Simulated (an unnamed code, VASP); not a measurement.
**LaSiGeOs2: VASP beside the unnamed code**

One calculation is typed for both programs; each brings its own data sets and cutoff. How far apart do they land? The cell is invented: As first built, before any earlier steps moved the atoms: it takes the CeSiGePd2 structure with some of its atoms replaced by other elements, volume scaled by an estimate. It may not be a known or stable phase. The cell comes out of the VASP series on this material, whose earlier steps may have relaxed, scaled or displaced it; both programs get it as it stands.

Method: plane waves, with VASP 6.6.1 beside it; single point at PBEsol, in the unnamed code.

## Step 1: Set-up

Symmetry: P1, No. 1, triclinic system. Conventional cell: a = 4.269 Å, b = 4.269 Å, c = 5.916 Å, α = 111.15°, β = 111.15°, γ = 90.00°. Nearest to Os lie 2 Si at 2.34 to 2.41 Å and 2 Ge at 2.49 to 2.54 Å and 4 Os at 2.98 to 3.05 Å and 4 La at 3.24 to 3.38 Å. Nearest to Os lie 2 Si at 2.39 to 2.41 Å and 2 Ge at 2.47 to 2.51 Å and 4 Os at 2.98 to 3.05 Å and 4 La at 3.31 to 3.35 Å. La has 8 Os at 3.24 to 3.38 Å and 4 Ge at 3.24 to 3.31 Å and 5 Si at 3.29 to 3.65 Å nearest. Nearest to Ge lie 4 Os at 2.47 to 2.54 Å and 1 Si at 2.71 Å and 4 La at 3.24 to 3.31 Å. Si has 4 Os at 2.34 to 2.41 Å and 1 Ge at 2.71 Å and 5 La at 3.29 to 3.65 Å nearest. As first built, before any earlier steps moved the atoms: sites of the CeSiGePd2 structure (space group 107) filled with other elements, volume scaled by an estimate. Farther neighbours are not listed.

Structure file:

```cif
data_structure
_symmetry_space_group_name_H-M 'P 1'
_symmetry_Int_Tables_number 1
_cell_length_a 5.9159
_cell_length_b 5.9159
_cell_length_c 5.9159
_cell_angle_alpha 137.702
_cell_angle_beta 137.702
_cell_angle_gamma 61.359
_cell_volume 92.72
loop_
_atom_site_label
_atom_site_type_symbol
_atom_site_fract_x
_atom_site_fract_y
_atom_site_fract_z
_atom_site_occupancy
Os1 Os 0.75499 0.25154 0.49412 1
Os2 Os 0.25338 0.75443 0.50548 1
La3 La 0.00183 0.00892 0.01070 1
Ge4 Ge 0.62211 0.62680 0.99805 1
Si5 Si 0.34769 0.35969 0.99007 1
```

## Step 2: unnamed code: single point, PBEsol

The unnamed code runs on its default PAW (the set named soft_2) files.

A single point gives forces, pressure and levels at one fixed geometry, so differences don't come from the geometry; what else differs is listed under the comparison.

File input.yaml:

```yaml
crystal:
  lattice:
    - [-2.1344251828, 2.1344251828, 5.0878916464]
    - [2.1344251828, -2.1344251828, 5.0878916464]
    - [2.1344251828, 2.1344251828, -5.0878916464]
  atoms:
    - { symbol: Os, position: [0.754991, 0.251541, 0.494125] }
    - { symbol: Os, position: [0.253376, 0.754428, 0.505483] }
    - { symbol: La, position: [0.001832, 0.008916, 0.010699] }
    - { symbol: Ge, position: [0.622112, 0.626802, -0.001951] }
    - { symbol: Si, position: [0.347686, 0.359694, -0.009928] }
hamiltonian:
  xc: pbesol
  pseudopotentials: { kind: paw }
kpoints:
  mp_grid: { grid: [6, 6, 7] }
scf:
  occupations: { method: methfessel_paxton, width: 0.2 }
  n_extra_bands: 5
output:
  forces: true
  stress: true
  eigenvalues: true
  write_density: true
  write_potential: true
  elf: true
  volumetric_format: npy
```

Started as:

```sh
$ dft run input.yaml --threads 2 --pin off --max-ram 4608MiB --backend cpu --events-out ev --progress --plain --runs-dir out
```

Numbers of over 12 decimals in the logs are rounded to 6 here.

Log:

```text
scf.n_extra_bands = 5 over 31 filled bands (N_el = 61.0): the run solves 36 bands
Engine: dft, aarch64-unknown-linux-gnu
Pseudopotentials: kind: paw
Pseudopotential: Os, paw, valence charge 16, recommended cutoff 420 eV (normal), Os.paw
Pseudopotential: La, paw, valence charge 11, recommended cutoff 420 eV (normal), La.paw
Pseudopotential: Ge, paw, valence charge 14, recommended cutoff 420 eV (normal), Ge.paw
Pseudopotential: Si, paw, valence charge 4, recommended cutoff 420 eV (normal), Si.paw
Functional definition: PBEsol
  exchange = pbesol_x
  correlation = pbesol_c
Crystal: 5 atoms, lattice volume = 92.717 Å³
Basis set: ecut = 420 eV, 1793 PW (Γ), exchange–correlation on 80×80×80 points (8 copies of the dense FFT grid, shifted against one another)
Bands: 36, of which v1, the nominal top of the filled ones, is band 31 counted from 1 (30 counted from 0)
Symmetry: 1 space group operations
Space group: P1 (ITA 1), of the structure as read, at distance tolerance 4.5e-5 Å
k-points: 128 of 252 (time reversal used)
Non-local potential: Os, projectors of the file, l = 0: 3, l = 1: 2, l = 2: 2, l = 3: 1
Non-local potential: La, projectors of the file, l = 0: 3, l = 1: 2, l = 2: 2, l = 3: 3
Non-local potential: Ge, projectors of the file, l = 0: 2, l = 1: 2, l = 2: 3, l = 3: 1
Non-local potential: Si, projectors of the file, l = 0: 2, l = 1: 2, l = 2: 2
PAW form: soft (Blöchl's): semilocal exchange-correlation on the pseudo side does not see the compensation charge
PAW frozen core: Os, regenerated for the run's functional, and the local potential with it (the file was generated under x = pbe(κ = 0.804, μ = 0.219515), c = pbe(β = 0.066725))
PAW frozen core: La, regenerated for the run's functional, and the local potential with it (the file was generated under x = pbe(κ = 0.804, μ = 0.219515), c = pbe(β = 0.066725))
PAW frozen core: Ge, regenerated for the run's functional, and the local potential with it (the file was generated under x = pbe(κ = 0.804, μ = 0.219515), c = pbe(β = 0.066725))
PAW frozen core: Si, regenerated for the run's functional, and the local potential with it (the file was generated under x = pbe(κ = 0.804, μ = 0.219515), c = pbe(β = 0.066725))
PAW one-centre angular grid: Os, 590 points (default); XC on 64 Gauss nodes
PAW one-centre angular grid: La, 590 points (default); XC on 64 Gauss nodes
PAW one-centre angular grid: Ge, 590 points (default); XC on 64 Gauss nodes
PAW one-centre angular grid: Si, 110 points (default); XC on 64 Gauss nodes
Initial density: superposition of atomic densities (neutral atoms: chi_scale 0, normalization atom), corrected by the library's trained network
Initial wavefunctions: pseudopotential atomic-orbital guess
Functional: x = pbesol(κ = 0.804, μ = 0.123457), c = pbesol(β = 0.046)
SCF iter   1: F=—  HF=-33541.115413 eV  |F-HF|=—  |Δ(HF+E_count)|=         —  Δρ=3.33e-3  dr2=1.36e-2  ethr=1.77e-3  ⟨swp⟩=4.6  Hψ=15676  notcnv=0
preconditioner: auto → Kerker (q_TF=auto, 2.544 Å⁻¹)  [metal: Δε(μ)=0.019 eV  Ē_g=11.855 eV  σ=0.200 eV  W_gap=0.08  n_scr=32 (ndim 8)  ℏωp=25.3 eV  f_vac=0.000  D(μ)=2.60/eV (n_scr^D=14)]
SCF iter   2: F=—  HF=-33541.114043 eV  |F-HF|=—  |Δ(HF+E_count)|=   1.37e-3  S|Δr|=    0.00e0  Δρ=1.87e-3  dr2=4.67e-3  ethr=2.23e-5  ⟨swp⟩=2.0  Hψ=8973  notcnv=0
SCF iter   3: F=—  HF=-33541.113337 eV  |F-HF|=—  |Δ(HF+E_count)|=   7.05e-4  S|Δr|=    0.00e0  Δρ=5.40e-4  dr2=3.76e-4  ethr=7.66e-6  ⟨swp⟩=2.0  Hψ=7322  notcnv=0
SCF iter   4: F=—  HF=-33541.113132 eV  |F-HF|=—  |Δ(HF+E_count)|=   2.05e-4  S|Δr|=    0.00e0  Δρ=2.15e-4  dr2=5.33e-5  ethr=6.16e-7  ⟨swp⟩=2.0  Hψ=7898  notcnv=0
SCF iter   5: F=—  HF=-33541.113120 eV  |F-HF|=—  |Δ(HF+E_count)|=   1.20e-5  S|Δr|=    0.00e0  Δρ=7.24e-5  dr2=6.10e-6  ethr=8.74e-8  ⟨swp⟩=2.0  Hψ=7653  notcnv=0
SCF iter   6: F=—  HF=-33541.113119 eV  |F-HF|=—  |Δ(HF+E_count)|=   1.30e-6  S|Δr|=    0.00e0  Δρ=2.80e-5  dr2=1.02e-6  ethr=1.00e-8  ⟨swp⟩=2.0  Hψ=7370  notcnv=0
SCF iter   7: F=-33541.113119 eV  HF=-33541.113119 eV  |F-HF|=4.14e-8  |Δ(HF+E_count)|=   2.37e-7  S|Δr|=    0.00e0  Δρ=6.02e-6  dr2=6.19e-8  ethr=1.64e-10  ⟨swp⟩=12.3  Hψ=39451  notcnv=0
SCF 1 converged in 7 iterations: F = -33541.113119 eV  dr2 = 6.19e-8
  greatest PAW one-centre occupation: 1.000 electrons in one spin orbital (limit 2), on the Os atom at site 0 (counted from 0), in its partial waves of l = 0
SCF converged after 7 iterations
Stability not checked: this state was not tested for a lower state beside it, because cold or Methfessel-Paxton smearing, or corrected tetrahedra, fill the levels in a way that the test cannot read (fill_not_monotonic; see scf.lower_state_search)
Free energy (F): -33541.113119 eV
Harris-Foulkes:  -33541.113119 eV  (|F-HF|=4.14e-8)
Internal energy: -33541.115453 eV  (E = F + TS)
E sigma→0 (E₀):  -33541.113702 eV
Entropy (-TS):   0.002334 eV (0.467 meV/atom)
Fermi energy:    15.515849 eV
Step filling:    the computed levels leave a gap of 0.0121 eV = 0.1 smearing widths at the electron count; against every level under it full and every level over it empty, smearing changes F+E_penalty+E_count by -0.160 meV and its σ→0 estimate by -0.743 meV
--- Per-component energies (eV) ---
  E_band       = -428.907967
  E_kinetic    = 1477.068098
  E_local      = -5682.376124  (includes V_loc(G=0)·N_el)
  E_nonlocal   = 546.478104
  E_hartree    = 2434.035039
  E_xc         = -800.839533
  E_vxc        = -829.430662  (∫ρ·V_xc dr)
  E_paw        = -25568.882776  (= ΣΔE_a)
  E_vpaw       = -808.714147  (= ΣTr[D̂ρ^β])
  E_aug_tail   = 0.000176  (compensation charges beyond the density's cutoff)
  E_ewald      = -5948.213310
  E_core_change = 1.614872  (= ΣΔE_core)
  E_smearing   = 0.002334  (= −TS)
  E_closure    = -0.000000  (closes the sum)
  Σ components = -33541.113119   (vs F -33541.113119, Δ=0.00e0)
--- Forces (eV/Å), atoms counted from 1 ---
  atom   1  Os     0.36628613    -0.44995997    -0.50475015
  atom   2  Os    -0.20192431    -0.29616904     0.05464084
  atom   3  La    -0.16888393    -0.14303863    -0.02702869
  atom   4  Ge    -0.14341961     0.24811448     0.41774948
  atom   5  Si     0.14794198     0.64106270     0.05938144
  max |Σ_I F_I| component: 9.54e-6 eV/Å
--- Stress (GPa, compression-positive) ---
       -6.395438       0.087154       0.579310
        0.087154      -4.509560       0.318543
        0.579310       0.318543      -4.380486
  P = ⅓ Tr σ = -5.0952 GPa (-50.952 kbar)
--- Band table (eV; the first three rows and the last of 128) ---
  k-point 0: bands = [... 27 lower, 14.8287, 15.0115, 15.0505, 15.1495, 15.7289, 17.3795, 17.4092, 17.4775, ... 1 higher]
  k-point 1: bands = [... 27 lower, 14.7546, 14.8646, 14.9479, 15.0376, 15.4937, 16.9126, 17.5358, 17.6774, ... 1 higher]
  k-point 2: bands = [... 27 lower, 14.4236, 14.4759, 14.8300, 14.9443, 15.7282, 16.9676, 17.6809, 17.9364, ... 1 higher]
  k-point 127: bands = [... 27 lower, 15.4793, 15.5623, 15.7337, 16.7320, 17.4686, 17.7133, 17.9152, 17.9575, ... 1 higher]
```

Wall time 32 s (2 threads of Arm Neoverse V2, shared host); peak memory 0.6 GiB; 64 s of CPU time.

The run ends at a pressure of -5.10 GPa, with forces up to 0.77 eV/Å.

## Step 3: VASP: single point, PBEsol

The same cell, functional, mesh and smearing now go to VASP, with its own data sets and cutoff.

Lines of VASP's logs that name or quote its potential files are left out.

File INCAR:

```
SYSTEM = LaSiGeOs2
PREC = Accurate
ENCUT = 410
EDIFF = 1E-06
NELM = 100
ISMEAR = 1
SIGMA = 0.2
LREAL = .FALSE.
ALGO = Normal
GGA = PS
NBANDS = 28
LORBIT = 11
LWAVE = .FALSE.
LCHARG = .FALSE.
KPAR = 2
ISIF = 2
```

File POSCAR:

```
LaSiGeOs2
1.0
   -2.1344251828      2.1344251828      5.0878916464
    2.1344251828     -2.1344251828      5.0878916464
    2.1344251828      2.1344251828     -5.0878916464
Os La Ge Si
2 1 1 1
Direct
    0.7549910000      0.2515410000      0.4941250000
    0.2533760000      0.7544280000      0.5054830000
    0.0018320000      0.0089160000      0.0106990000
    0.6221120000      0.6268020000     -0.0019510000
    0.3476860000      0.3596940000     -0.0099280000
```

File KPOINTS:

```
Automatic mesh
0
Gamma
6 6 7
0 0 0
```

The projector-augmented-wave data sets are Os, La, Ge_d and Si (PBE family, release 64).

Started as:

```sh
$ mpirun -np 2 vasp_std
```

Log:

```text
[banner, memory and clock lines left out]
running    2 mpi-ranks, on    1 nodes
 distrk:  each k-point on    1 cores,    2 groups
 distr:  one band on    1 cores,    1 groups

 POSCAR found type information on POSCAR OsLaGeSi
 POSCAR found :  4 types and       5 ions
|                                                                             |
|               ----> ADVICE to this user running VASP <----                  |
|                                                                             |
|     You enforced a specific xc type in the INCAR file but a different       |
|     [... a line on the potential file left out ...]
|     I HOPE YOU KNOW WHAT YOU ARE DOING!                                     |
|                                                                             |

 LDA part: xc-table for (Slater+PW92), standard interpolation
|                                                                             |
|           W    W    AA    RRRRR   N    N  II  N    N   GGGG   !!!           |
|           W    W   A  A   R    R  NN   N  II  NN   N  G    G  !!!           |
|           W    W  A    A  R    R  N N  N  II  N N  N  G       !!!           |
|           W WW W  AAAAAA  RRRRR   N  N N  II  N  N N  G  GGG   !            |
|           WW  WW  A    A  R   R   N   NN  II  N   NN  G    G                |
|           W    W  A    A  R    R  N    N  II  N    N   GGGG   !!!           |
|                                                                             |
|     Your reciprocal lattice and k-lattice belong to different lattice       |
|     classes:                                                                |
|                                                                             |
|        The reciprocal lattice is body-centered tetragonal,                  |
|        whereas your k-lattice is base-centered monoclinic.                  |
|                                                                             |
|     Results are often still useful ...                                      |
|                                                                             |

 POSCAR, INCAR and KPOINTS ok, starting setup
 FFT: planning ... GRIDC
 FFT: planning ... GRID_SOFT
 FFT: planning ... GRID
 WAVECAR not read
 entering main loop
       N       E                     dE             d eps       ncg     rms          rms(c)
DAV:   1     0.364728713302E+03    0.36473E+03   -0.16253E+04  7892   0.250E+03
DAV:   2     0.415469736594E+02   -0.32318E+03   -0.30585E+03  8064   0.543E+02
DAV:   3    -0.346904464435E+02   -0.76237E+02   -0.72590E+02  9220   0.197E+02
DAV:   4    -0.446149663941E+02   -0.99245E+01   -0.94299E+01 13016   0.666E+01
DAV:   5    -0.453053764638E+02   -0.69041E+00   -0.66078E+00 11296   0.140E+01    0.215E+01
DAV:   6    -0.440287358262E+02    0.12766E+01   -0.20981E+01 13544   0.210E+01    0.576E+00
DAV:   7    -0.434212527623E+02    0.60748E+00   -0.54358E+00 12828   0.136E+01    0.605E+00
DAV:   8    -0.433166740631E+02    0.10458E+00   -0.49457E-01 10904   0.423E+00    0.113E+00
DAV:   9    -0.433049533571E+02    0.11721E-01   -0.14005E-01 13964   0.254E+00    0.337E-01
DAV:  10    -0.433043734121E+02    0.57995E-03   -0.10877E-02 10348   0.660E-01    0.219E-01
DAV:  11    -0.433043986328E+02   -0.25221E-04   -0.36321E-03 13924   0.398E-01    0.113E-01
DAV:  12    -0.433043564877E+02    0.42145E-04   -0.73881E-04 12464   0.172E-01    0.496E-02
DAV:  13    -0.433043880453E+02   -0.31558E-04   -0.15732E-04 13308   0.603E-02    0.252E-02
DAV:  14    -0.433044071125E+02   -0.19067E-04   -0.75733E-05 11928   0.439E-02    0.113E-02
DAV:  15    -0.433044106033E+02   -0.34907E-05   -0.18263E-05 13712   0.245E-02    0.802E-03
DAV:  16    -0.433044127263E+02   -0.21230E-05   -0.12880E-05  9536   0.161E-02    0.202E-03
DAV:  17    -0.433044128185E+02   -0.92212E-07   -0.18073E-06  8344   0.876E-03
   1 F= -.43304413E+02 E0= -.43305213E+02  d E =0.240098E-02
```

(Continued in part 2 of 2.)

[Lines on the potential files, build, host, timing and source positions are cut from VASP's logs without a mark.]

[Logs are printed without paths, hosts, clocks, repeated set-up lines and the standing remarks that a program may print on its own settings, such as how far it seeks lower states.]

[Hosts, paths, dates, database ids (printed as entryN), source tags and the programs' standing remarks are cut or masked in the printed files.]
